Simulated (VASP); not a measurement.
# ScGa3 (Pm-3m) in VASP: notebook, part 2 of 2

VASP 6.6.1. Earlier steps stand in the parts before.

## (3) Single point, PBEsol

This run uses another cell than the first one, of 17.20 Å³/atom, 1.020 times its volume.

The input, INCAR:

```
SYSTEM = ScGa3
  ALGO = Normal
  EDIFF = 1E-6
  ENCUT = 500
  GGA = PS
  GGA_COMPAT = .False.
  ISIF = 2
  ISMEAR = -1
  LASPH = .True.
  LCHARG = .False.
  LREAL = .False.
  LWAVE = .False.
  NBANDS = 33
  NELM = 120
  PREC = Accurate
  SIGMA = 0.05
```

The input, KPOINTS:

```
k-points
0
Gamma
  4 4 4
  0 0 0
```

The input, POSCAR:

```
ScGa3
1.0
    4.0979241068      0.0000000000      0.0000000000
    0.0000000000      4.0979241068      0.0000000000
    0.0000000000      0.0000000000      4.0979241068
Sc Ga
1 3
Direct
    0.0000000000      0.0000000000      0.0000000000
    0.0000000000      0.5000000000      0.5000000000
    0.5000000000      0.0000000000      0.5000000000
    0.5000000000      0.5000000000      0.0000000000
```

Potentials or basis: VASP PAW PBE potentials, release 64 (Sc_sv, Ga_d).

Run with:

```sh
cat potpaw_PBE.64/Sc_sv/POTCAR potpaw_PBE.64/Ga_d/POTCAR > POTCAR
mpirun -np 1 vasp_std > vasp.out
```

OUTCAR:

```text
SYSTEM = ScGa3
   EDIFF = 1E-6
   ENCUT = 500
   GGA = PS
   ISIF = 2
   ISMEAR = -1
   LASPH = .True.
   LREAL = .False.
   NELM = 120
   PREC = Accurate

 ion  position               nearest neighbor table
   1  0.000  0.000  0.000-   2 2.90   3 2.90   4 2.90   2 2.90   3 2.90   2 2.90   4 2.90   2 2.90
                             3 2.90   4 2.90   3 2.90   4 2.90
   2  0.000  0.500  0.500-   1 2.90   3 2.90   4 2.90   1 2.90   4 2.90   1 2.90   3 2.90   1 2.90
                             3 2.90   4 2.90   4 2.90   3 2.90
   3  0.500  0.000  0.500-   1 2.90   2 2.90   4 2.90   1 2.90   4 2.90   2 2.90   4 2.90   4 2.90
                             1 2.90   2 2.90   1 2.90   2 2.90
   4  0.500  0.500  0.000-   1 2.90   2 2.90   3 2.90   2 2.90   3 2.90   1 2.90   3 2.90   3 2.90
                             1 2.90   2 2.90   2 2.90   1 2.90

  LATTYP: Found a simple cubic cell.
 ALAT       =     4.0979241068

  Lattice vectors:

 A1 = (   4.0979241068,   0.0000000000,   0.0000000000)
 A2 = (   0.0000000000,   4.0979241068,   0.0000000000)
 A3 = (   0.0000000000,   0.0000000000,   4.0979241068)

Analysis of symmetry for initial positions (statically):
=====================================================================
 Subroutine PRICEL returns:
 Original cell was already a primitive cell.

 Routine SETGRP: Setting up the symmetry group for a
 simple cubic supercell.

 Subroutine GETGRP returns: Found 48 space group operations
 (whereof 48 operations were pure point group operations)
 out of a pool of 48 trial point group operations.

The static configuration has the point symmetry O_h .

Analysis of symmetry for dynamics (positions and initial velocities):
=====================================================================
 Subroutine PRICEL returns:
 Original cell was already a primitive cell.

[... 111 lines left out ...]
   ISMEAR =    -1;   SIGMA  =   0.05  broadening in eV -4-tet -1-fermi 0-gaus
   EFERMI_NEDOS =   21; number of points for ismear=-14 and -15
   IALGO  =     38    algorithm
   IMIX   =      4    mixing-type and parameters
     AMIX     =   0.40;   BMIX     =  1.00
     AMIX_MAG =   1.60;   BMIX_MAG =  1.00
  volume/ion in A,a.u.               =      17.20       116.10
  Fermi-wavevector in a.u.,A,eV,Ry     =   1.471751  2.781206 29.470902  2.166050
  Thomas-Fermi vector in A             =   2.586849
   LORBIT       =      0    0 simple, 1 ext, 2 COOP (PROOUT), +10 PAW based schemes
   GGA     = PS    functional components
   LHFCALC =     F    Hartree Fock is set to
   AEXX    =    0.0000 exact exchange contribution
   IVDW    =     0    specifies the selected vdW correction
   LEPSILON=     F    determine dielectric tensor
   LRPA    =     F    only Hartree local field effects (RPA)
 non-spin polarized calculation
  energy-cutoff  :      500.00
  volume of cell :       68.82
 maximum number of plane-waves:      1763
 NGX is ok and might be reduce to    30
   NGX = 15   NGY = 15   NGZ = 15

 number of electron      50.0000067 magnetization

 Free energy of the ion-electron system (eV)
  ---------------------------------------------------
  ext. energy  EPLUGINS =         0.00000000
  ---------------------------------------------------
  free energy    TOTEN  =       -18.87683500 eV

  energy without entropy =      -18.85494680  energy(sigma->0) =      -18.86589090

 E-fermi :   6.3192     XC(G=0): -11.6132

 val. band max:        6.2017694586   @ k =   0.2500   0.0000   0.0000
 cond. band min:       6.3525818106   @ k =   0.5000   0.2500   0.0000
 fundamental gap:      0.1508123520
 Fermi energy:         6.3191913004

 k-point     1 :       0.0000    0.0000    0.0000
  band No.  band energies     occupation
      1     -42.9420      2.00000
      2     -21.7056      2.00000
      3     -21.7056      2.00000
      4     -21.7056      2.00000
      5      -8.7669      2.00000
      6      -8.7414      2.00000
[... 349 lines left out ...]
     32       9.8591      0.00000
     33      16.7241      0.00000

------------------------ aborting loop because EDIFF is reached ----------------------------------------

  FORCE on cell =-STRESS in cart. coord.  units (eV):
  Direction    XX          YY          ZZ          XY          YZ          ZX
  --------------------------------------------------------------------------------------
  -------------------------------------------------------------------------------------
  Total       -0.6374783     -0.6374783     -0.6374783     -0.0000000      0.0000000     -0.0000000
  in kB      -14.8417218    -14.8417218    -14.8417218     -0.0000000      0.0000000     -0.0000000
  external PRESSURE =     -14.8417218 kB  Pullay stress =       0.0000000 kB

 VOLUME and BASIS-vectors are now :
 -----------------------------------------------------------------------------
  energy-cutoff  :      500.00
  volume of cell :       68.82
      direct lattice vectors                 reciprocal lattice vectors
     4.097924107  0.000000000  0.000000000     0.244025993  0.000000000  0.000000000
     0.000000000  4.097924107  0.000000000     0.000000000  0.244025993  0.000000000
     0.000000000  0.000000000  4.097924107     0.000000000  0.000000000  0.244025993

 POSITION                                       TOTAL-FORCE (eV/Angst)
 -----------------------------------------------------------------------------------
      0.00000      0.00000      0.00000         0.000000      0.000000      0.000000
      0.00000      2.04896      2.04896         0.000000      0.000000      0.000000
      2.04896      0.00000      2.04896         0.000000      0.000000      0.000000
      2.04896      2.04896      0.00000         0.000000      0.000000      0.000000
 -----------------------------------------------------------------------------------
    total drift:                                0.000000      0.000000     -0.000000

  FREE ENERGIE OF THE ION-ELECTRON SYSTEM (eV)
  ---------------------------------------------------
  free  energy   TOTEN  =       -18.8768349996 eV

  energy  without entropy=      -18.8549467985  energy(sigma->0) =      -18.86589090
```

OSZICAR:

```text
N       E                     dE             d eps       ncg     rms          rms(c)
DAV:   1     0.410454616631E+03    0.41045E+03   -0.22857E+04   684   0.260E+03
DAV:   2     0.278331608475E+02   -0.38262E+03   -0.37405E+03   660   0.599E+02
DAV:   3    -0.185584926743E+02   -0.46392E+02   -0.45448E+02   759   0.172E+02
DAV:   4    -0.201201210221E+02   -0.15616E+01   -0.15487E+01   871   0.348E+01
DAV:   5    -0.201633730326E+02   -0.43252E-01   -0.43182E-01   871   0.574E+00    0.835E+00
DAV:   6    -0.189782733072E+02    0.11851E+01   -0.32488E+00   864   0.152E+01    0.255E+00
DAV:   7    -0.189028333676E+02    0.75440E-01   -0.17058E-01   773   0.377E+00    0.142E+00
DAV:   8    -0.188774714832E+02    0.25362E-01   -0.54071E-02   860   0.162E+00    0.197E-01
DAV:   9    -0.188768931871E+02    0.57830E-03   -0.71240E-03   807   0.938E-01    0.650E-02
DAV:  10    -0.188768559536E+02    0.37233E-04   -0.58688E-04   933   0.248E-01    0.404E-02
DAV:  11    -0.188768349779E+02    0.20976E-04   -0.17601E-04   894   0.146E-01    0.978E-03
DAV:  12    -0.188768351798E+02   -0.20198E-06   -0.13734E-05   919   0.351E-02    0.228E-03
DAV:  13    -0.188768349996E+02    0.18024E-06   -0.70184E-07   440   0.794E-03
   1 F= -.18876835E+02 E0= -.18865891E+02  d E =-.218882E-01
```

It took 14 s on 1 thread of Intel Xeon 6975P-C (Granite Rapids), shared host; peak memory 0.17 GiB.

Results:

* Free energy: -18.8768 eV
* Pressure: -1.5 GPa
* Band gap on the k mesh: zero (band 25 reaches 6.35 eV, above the bottom of band 26 at 3.22 eV)

Caveat: the k points lie up to 0.38 Å⁻¹ apart; the PAW data sets were made with another functional, which shifts forces and pressure a little.

## (4) Relaxation of volume and atoms at fixed shape, PBEsol

This run uses another cell than the first one, of 17.17 Å³/atom, 1.018 times its volume.

The input, INCAR:

```
  PREC = Accurate
  ENCUT = 500
  EDIFF = 1E-7
  ISMEAR = -1
  SIGMA = 0.05
  LREAL = F
  LASPH = T
  NELM = 120
  ALGO = Normal
  ISIF = 8
  LWAVE = F
  LCHARG = F
  GGA = PS
  IBRION = 2
  NSW = 80
  EDIFFG = -0.01
  GGA_COMPAT = F
  NELMIN = 4
```

The input, KPOINTS:

```
Automatic mesh
0
Gamma
  4 4 4
```

The input, POSCAR:

```
ScGa3
1.0
    4.0950000000      0.0000000000      0.0000000000
    0.0000000000      4.0950000000      0.0000000000
    0.0000000000      0.0000000000      4.0950000000
Sc Ga
1 3
Direct
    0.0000000000      0.0000000000      0.0000000000
    0.0000000000      0.5000000000      0.5000000000
    0.5000000000      0.0000000000      0.5000000000
    0.5000000000      0.5000000000      0.0000000000
```

Run with:

```sh
cat potpaw_PBE.64/Sc_sv/POTCAR potpaw_PBE.64/Ga_d/POTCAR > POTCAR
mpirun -np 1 vasp_std > vasp.out
```

It took 30 s on 1 thread of Intel Xeon 6975P-C (Granite Rapids), shared host; peak memory 0.17 GiB.

It converged, with:

```yaml
Free_energy: -18.8829 eV
Relaxed_volume: 16.89 Å³/atom
Relaxed_cell: a = 4.073 Å, b = 4.073 Å, c = 4.073 Å, α = 90.00°, β = 90.00°, γ = 90.00°
Space_group_after_relaxing_to_0.05_Å: Pm-3m (No. 221)
Energy_gained_by_relaxing: 1.2 meV/atom
Ionic_steps: 3
Pressure_after_relaxing: 0.0 GPa
Band_gap_on_the_k_mesh: zero (band 25 reaches 6.52 eV, above the bottom of band 26 at 3.35 eV)
```

Step by step:
```
step  energy change (eV)  largest force (eV/Å)  pressure (GPa)  volume (Å³)
   1              0.0000                0.0000           -1.37        68.67
   2             -0.0043                0.0000            0.43        67.22
   3             -0.0048                0.0000           -0.01        67.56
```

Final structure:
```
CELL_PARAMETERS angstrom
4.07276 0.00000 0.00000
0.00000 4.07276 0.00000
0.00000 0.00000 4.07276
ATOMIC_POSITIONS crystal
Sc 0.00000 0.00000 0.00000
Ga 0.00000 0.50000 0.50000
Ga 0.50000 0.00000 0.50000
Ga 0.50000 0.50000 0.00000
```

Levels at points of the mesh, in eV from the Fermi level:
```csv
k point,band 23,band 24,band 25,band 26,band 27,band 28
"(0.00, 0.00, 0.00)",-2.01,-2.01,-2.01,1.65,1.65,1.65
"(0.50, 0.00, 0.00)",-1.74,-1.30,-1.20,1.45,1.45,1.75
"(0.50, 0.50, 0.00)",-4.47,-0.52,-0.52,1.34,2.01,2.19
"(0.50, 0.50, 0.50)",-4.61,-3.13,-3.13,-3.13,2.30,2.45
```

Caveat: the k points lie up to 0.39 Å⁻¹ apart in the final cell; the PAW data sets were made with another functional, which shifts forces and pressure a little.

## (5) The runs side by side

```csv
task,cell,gap on the mesh (eV),pressure (GPa)
single point,"a = 4.071 Å, 4 atoms",none,0.2
single point,"a = 4.098 Å, 4 atoms",none,-1.5
relaxation of volume and atoms at fixed shape,"relaxed from a = 4.095 Å, 4 atoms",none,0.0
```

Alike in all rows: level PBEsol; potentials or basis VASP PAW PBE potentials, release 64 (Sc_sv, Ga_d); no spin polarisation; k mesh 4 × 4 × 4; cutoff (eV) 500; smearing fermi-dirac 0.05 eV.

Caveats: all runs use coarse meshes; the PAW data sets were made with another functional, which shifts forces and pressure a little.

Absolute energies hang on the potentials; compare differences alone.
